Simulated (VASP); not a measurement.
# TiTeSe (P3m1) in VASP: a series of runs

One crystal, TiTeSe, is run at these levels: PBE, r2SCAN, RPBE; tasks: single point.

Program: VASP 6.6.1. These are calculated values, not measurements. Logs are shortened: lines on timing, memory, paths and dates and some standing lists are left out, and cuts for length are marked.

## Step 1: The structure

Symmetry: P3m1, No. 156, trigonal system. The conventional cell has a = 3.685 Å, b = 3.685 Å, c = 6.635 Å, α = 90.00°, β = 90.00°, γ = 120.00°. Around Te (site symmetry 3m) lie 3 Ti at 2.79 Å. Se (site symmetry 3m) is surrounded by 3 Ti at 2.54 Å. Ti (site symmetry 3m) has 3 Se at 2.54 Å and 3 Te at 2.79 Å as nearest neighbours.

The cell comes from a database or a generator and needn't be the stable form of this composition.

## Step 2: Single point, PBE

Contents of INCAR:

```
SYSTEM = TiTeSe
PREC = Accurate
ENCUT = 500
EDIFF = 1E-6
ISMEAR = 0
SIGMA = 0.02
LREAL = .FALSE.
LASPH = .TRUE.
NELM = 60
ALGO = Normal
ISIF = 2
LWAVE = .FALSE.
LCHARG = .TRUE.
GGA = PE
LELF = .TRUE.
LVHAR = .TRUE.
```

Contents of KPOINTS:

```
regular mesh
0
G
  4 4 2
  0 0 0
```

Contents of POSCAR:

```
TiTeSe
1.0
    3.6851279116      0.0000000000      0.0000000000
   -1.8425639558      3.1914143876      0.0000000000
    0.0000000000      0.0000000000      6.6347506049
Te Se Ti
1 1 1
Direct
    0.6666666667      0.3333333333      0.2516679400
    0.3333333333      0.6666666667      0.7696176800
    0.0000000000      0.0000000000      0.9787153900
```

Potentials or basis: VASP PAW PBE potentials, release 64 (Te_GW, Se_GW, Ti_sv_GW).

Launch:

```sh
$ cat potpaw_PBE.64/Te_GW/POTCAR potpaw_PBE.64/Se_GW/POTCAR potpaw_PBE.64/Ti_sv_GW/POTCAR > POTCAR
$ mpirun -np 1 vasp_std > vasp.out
```

OUTCAR:

```text
SYSTEM = TiTeSe
   PREC = Accurate
   ENCUT = 500
   EDIFF = 1E-6
   ISMEAR = 0
   LREAL = .FALSE.
   LASPH = .TRUE.
   NELM = 60
   ISIF = 2
   GGA = PE

 ion  position               nearest neighbor table
   1  0.667  0.333  0.252-   3 2.79   3 2.79   3 2.79
   2  0.333  0.667  0.770-   3 2.54   3 2.54   3 2.54
   3  0.000  0.000  0.979-   2 2.54   2 2.54   2 2.54   1 2.79   1 2.79   1 2.79

  LATTYP: Found a hexagonal cell.
 ALAT       =     3.6851279116
 C/A-ratio  =     1.8004125675

  Lattice vectors:

 A1 = (   3.6851279116,   0.0000000000,   0.0000000000)
 A2 = (  -1.8425639558,   3.1914143876,   0.0000000000)
 A3 = (   0.0000000000,   0.0000000000,   6.6347506049)

Analysis of symmetry for initial positions (statically):
=====================================================================
 Subroutine PRICEL returns:
 Original cell was already a primitive cell.

 Routine SETGRP: Setting up the symmetry group for a
 hexagonal supercell.

 Subroutine GETGRP returns: Found  6 space group operations
 (whereof  6 operations were pure point group operations)
 out of a pool of 24 trial point group operations.

The static configuration has the point symmetry C_3v.

Analysis of symmetry for dynamics (positions and initial velocities):
=====================================================================
 Subroutine PRICEL returns:
 Original cell was already a primitive cell.

 Routine SETGRP: Setting up the symmetry group for a
 hexagonal supercell.

 Subroutine GETGRP returns: Found  6 space group operations
 (whereof  6 operations were pure point group operations)
 out of a pool of 24 trial point group operations.

The dynamic configuration has the point symmetry C_3v.

 Subroutine INISYM returns: Found  6 space group operations
 (whereof  6 operations are pure point group operations),
 and found     1 'primitive' translations

----------------------------------------------------------------------------------------

                                     Primitive cell

  volume of cell :      78.0298

  direct lattice vectors                    reciprocal lattice vectors
     3.685127912  0.000000000  0.000000000     0.271361001  0.156670347  0.000000000
    -1.842563956  3.191414388  0.000000000     0.000000000  0.313340694  0.000000000
     0.000000000  0.000000000  6.634750605     0.000000000  0.000000000  0.150721566

  length of vectors
     3.685127912  3.685127912  6.634750605     0.313340694  0.313340694  0.150721566

  position of ions in fractional coordinates (direct lattice)
     0.666666667  0.333333333  0.251667940
     0.333333333  0.666666667  0.769617680
     0.000000000  0.000000000  0.978715390

  ion indices of the primitive-cell ions
   primitive index   ion index
                 1           1
                 2           2
                 3           3

----------------------------------------------------------------------------------------

 KPOINTS: regular mesh

Automatic generation of k-mesh.
 Grid dimensions read from file:
 generate k-points for:    4    4    2

 Generating k-lattice:

  Cartesian coordinates                     Fractional coordinates (reciprocal lattice)
     0.067840250  0.039167587  0.000000000     0.250000000  0.000000000  0.000000000
     0.000000000  0.078335174  0.000000000     0.000000000  0.250000000  0.000000000
     0.000000000  0.000000000  0.075360783     0.000000000  0.000000000  0.500000000

  Length of vectors
     0.078335174  0.078335174  0.075360783

  Shift w.r.t. Gamma in fractional coordinates (k-lattice)
     0.000000000  0.000000000  0.000000000

 Subroutine IBZKPT returns following result:
 ===========================================

 Found      8 irreducible k-points:

 Following reciprocal coordinates:
            Coordinates               Weight
  0.000000  0.000000  0.000000      1.000000
  0.250000  0.000000  0.000000      6.000000
  0.500000  0.000000  0.000000      3.000000
  0.250000  0.250000  0.000000      6.000000
  0.000000  0.000000  0.500000      1.000000
  0.250000  0.000000  0.500000      6.000000
  0.500000  0.000000  0.500000      3.000000
  0.250000  0.250000  0.500000      6.000000
   k-points           NKPTS =      8   k-points in BZ     NKDIM =      8   number of bands    NBANDS=     16
   number of dos      NEDOS =    301   number of ions     NIONS =      3
   total plane-waves  NPLWV =  37632
   dimension x,y,z NGX =    28 NGY =   28 NGZ =   48
   dimension x,y,z NGXF=    56 NGYF=   56 NGZF=   96
   ions per type =               1   1   1
   NGX,Y,Z   is equivalent  to a cutoff of  12.63, 12.63, 12.03 a.u.
   NGXF,Y,Z  is equivalent  to a cutoff of  25.26, 25.26, 24.05 a.u.
 SYSTEM =  TiTeSe
   PREC   = accura    normal or accurate (medium, high low for compatibility)
   ISTART =      0    job   : 0-new  1-cont  2-samecut
   ICHARG =      2    charge: 1-file 2-atom 10-const
   ISPIN  =      1    spin polarized calculation?
   LNONCOLLINEAR =      F non collinear calculations
   LSORBIT =      F    spin-orbit coupling
   LASPH  =      T    aspherical Exc in radial PAW
   ENCUT  =  500.0 eV  36.75 Ry    6.06 a.u.   6.72  6.72 12.10*2*pi/ulx,y,z
   NELM   =     60;   NELMIN=  2; NELMDL= -5     # of ELM steps
   EDIFF  = 0.1E-05   stopping-criterion for ELM
   LREAL  =      F    real-space projection
   EDIFFG = 0.1E-04   stopping-criterion for IOM
   NSW    =      0    number of steps for IOM
   IBRION =     -1    ionic relax: 0-MD 1-quasi-New 2-CG
   NFREE  =      0    steps in history (QN), initial steepest desc. (CG)
   ISIF   =      2    stress and relaxation
   ISYM   =      2    0-nonsym 1-usesym 2-fastsym
   POTIM  = 0.5000    time-step for ionic-motion
   TEBEG  =    0.0;   TEEND  =   0.0 temperature during run
   PSTRESS=    0.0 pullay stress
   NELECT =      24.0000    total number of electrons
   NUPDOWN=      -1.0000    fix difference up-down
   EMIN   =  10.00;   EMAX   =-10.00  energy-range for DOS
   EFERMI =   0.00;   METHOD = LEGACY
   ISMEAR =     0;   SIGMA  =   0.02  broadening in eV -4-tet -1-fermi 0-gaus
   EFERMI_NEDOS =   21; number of points for ismear=-14 and -15
   IALGO  =     38    algorithm
   IMIX   =      4    mixing-type and parameters
     AMIX     =   0.40;   BMIX     =  1.00
     AMIX_MAG =   1.60;   BMIX_MAG =  1.00
  volume/ion in A,a.u.               =      26.01       175.52
  Fermi-wavevector in a.u.,A,eV,Ry     =   1.105075  2.088289 16.615312  1.221191
  Thomas-Fermi vector in A             =   2.241557
   LORBIT       =      0    0 simple, 1 ext, 2 COOP (PROOUT), +10 PAW based schemes
   GGA     = PE    functional components
   LHFCALC =     F    Hartree Fock is set to
   AEXX    =    0.0000 exact exchange contribution
   IVDW    =     0    specifies the selected vdW correction
   LEPSILON=     F    determine dielectric tensor
   LRPA    =     F    only Hartree local field effects (RPA)
 non-spin polarized calculation
 Gauss-broadening in eV      SIGMA  =   0.02
  energy-cutoff  :      500.00
  volume of cell :       78.03
 maximum number of plane-waves:      2005
 NGX is ok and might be reduce to    28
   NGX = 13   NGY = 13   NGZ = 25

 number of electron      24.0000001 magnetization

 Free energy of the ion-electron system (eV)
  ---------------------------------------------------
  ext. energy  EPLUGINS =         0.00000000
  ---------------------------------------------------
  free energy    TOTEN  =       -19.40918063 eV

  energy without entropy =      -19.40821649  energy(sigma->0) =      -19.40869856

 E-fermi :   5.2965     XC(G=0):  -9.4964

 val. band max:        5.1478542869   @ k =   0.5000   0.0000   0.5000
 cond. band min:       5.3025586862   @ k =   0.5000   0.0000   0.0000
 fundamental gap:      0.1547043994
 Fermi energy:         5.2964672824

 k-point     1 :       0.0000    0.0000    0.0000
  band No.  band energies     occupation
      1     -52.4049      2.00000
      2     -28.6455      2.00000
      3     -28.6455      2.00000
      4     -28.6247      2.00000
      5      -8.2487      2.00000
      6      -6.3279      2.00000
[... 8 lines left out ...]
     15       6.0711      0.00000
     16       8.5113      0.00000

 k-point     2 :       0.2500    0.0000    0.0000
  band No.  band energies     occupation
      1     -52.4027      2.00000
      2     -28.6743      2.00000
      3     -28.6520      2.00000
      4     -28.6184      2.00000
      5      -7.8211      2.00000
      6      -5.8773      2.00000
[... 8 lines left out ...]
     15       6.4977      0.00000
     16       7.9511      0.00000

 k-point     3 :       0.5000    0.0000    0.0000
  band No.  band energies     occupation
      1     -52.4005      2.00000
      2     -28.7030      2.00000
      3     -28.6585      2.00000
      4     -28.6120      2.00000
      5      -7.3540      2.00000
      6      -5.1923      2.00000
[... 8 lines left out ...]
     15       6.6331      0.00000
     16       7.9492      0.00000

 k-point     4 :       0.2500    0.2500    0.0000
  band No.  band energies     occupation
      1     -52.4005      2.00000
      2     -28.6920      2.00000
      3     -28.6695      2.00000
      4     -28.6122      2.00000
      5      -7.3664      2.00000
      6      -5.2046      2.00000
[... 8 lines left out ...]
     15       6.5801      0.00000
     16       7.3198      0.00000

 k-point     5 :       0.0000    0.0000    0.5000
  band No.  band energies     occupation
      1     -52.4049      2.00000
      2     -28.6454      2.00000
      3     -28.6454      2.00000
      4     -28.6247      2.00000
      5      -8.1637      2.00000
      6      -6.5200      2.00000
[... 8 lines left out ...]
     15       6.2988      0.00000
     16       8.6915      0.00000

 k-point     6 :       0.2500    0.0000    0.5000
  band No.  band energies     occupation
      1     -52.4027      2.00000
      2     -28.6743      2.00000
      3     -28.6520      2.00000
      4     -28.6185      2.00000
      5      -7.7747      2.00000
      6      -5.9812      2.00000
[... 8 lines left out ...]
     15       6.6705      0.00000
     16       7.5300      0.00000

 k-point     7 :       0.5000    0.0000    0.5000
  band No.  band energies     occupation
      1     -52.4006      2.00000
      2     -28.7032      2.00000
      3     -28.6585      2.00000
      4     -28.6122      2.00000
      5      -7.3519      2.00000
      6      -5.1810      2.00000
[... 8 lines left out ...]
     15       6.6039      0.00000
     16       8.1353      0.00000

 k-point     8 :       0.2500    0.2500    0.5000
  band No.  band energies     occupation
      1     -52.4005      2.00000
      2     -28.6920      2.00000
      3     -28.6695      2.00000
      4     -28.6121      2.00000
      5      -7.3585      2.00000
      6      -5.2149      2.00000
[... 8 lines left out ...]
     15       6.4851      0.00000
     16       7.5585      0.00000

------------------------ aborting loop because EDIFF is reached ----------------------------------------

  FORCE on cell =-STRESS in cart. coord.  units (eV):
  Direction    XX          YY          ZZ          XY          YZ          ZX
  --------------------------------------------------------------------------------------
  -------------------------------------------------------------------------------------
  Total       -0.3099003     -0.3099003      0.8546420     -0.0000000     -0.0000000     -0.0000000
  in kB       -6.3631503     -6.3631503     17.5482749     -0.0000000     -0.0000000     -0.0000000
  external PRESSURE =       1.6073248 kB  Pullay stress =       0.0000000 kB

 VOLUME and BASIS-vectors are now :
 -----------------------------------------------------------------------------
  energy-cutoff  :      500.00
  volume of cell :       78.03
      direct lattice vectors                 reciprocal lattice vectors
     3.685127912  0.000000000  0.000000000     0.271361001  0.156670347  0.000000000
    -1.842563956  3.191414388  0.000000000     0.000000000  0.313340694  0.000000000
     0.000000000  0.000000000  6.634750605     0.000000000  0.000000000  0.150721566

 POSITION                                       TOTAL-FORCE (eV/Angst)
 -----------------------------------------------------------------------------------
      1.84256      1.06380      1.66975        -0.000000     -0.000000      0.279519
     -0.00000      2.12761      5.10622        -0.000000      0.000000     -0.198604
      0.00000      0.00000      6.49353         0.000000      0.000000     -0.080915
 -----------------------------------------------------------------------------------
    total drift:                               -0.000000      0.000000     -0.000578

  FREE ENERGIE OF THE ION-ELECTRON SYSTEM (eV)
  ---------------------------------------------------
  free  energy   TOTEN  =       -19.4091806290 eV

  energy  without entropy=      -19.4082164895  energy(sigma->0) =      -19.40869856
```

Wall time 21 s (1 thread of Intel Xeon Platinum 8488C (Sapphire Rapids), shared host); peak memory 0.19 GiB.

Results:

```
Free energy            : -19.4092 eV
Pressure               : 0.2 GPa
Largest force          : 0.280 eV/Å
Band gap on the k mesh : none (metal or under the smearing width)
```

Forces in eV/Å, atoms in the order of the input:
```
Te   0.000  0.000  0.280
Se   0.000  0.000 -0.199
Ti   0.000  0.000 -0.081
```

Caveat: the k mesh is coarse (spacing up to 0.49 Å⁻¹), so the values aren't converged; this functional lacks dispersion, which binds the layers, so the pressure and a relaxed spacing across them are unreliable.

(Continued in part 2 of 2.)
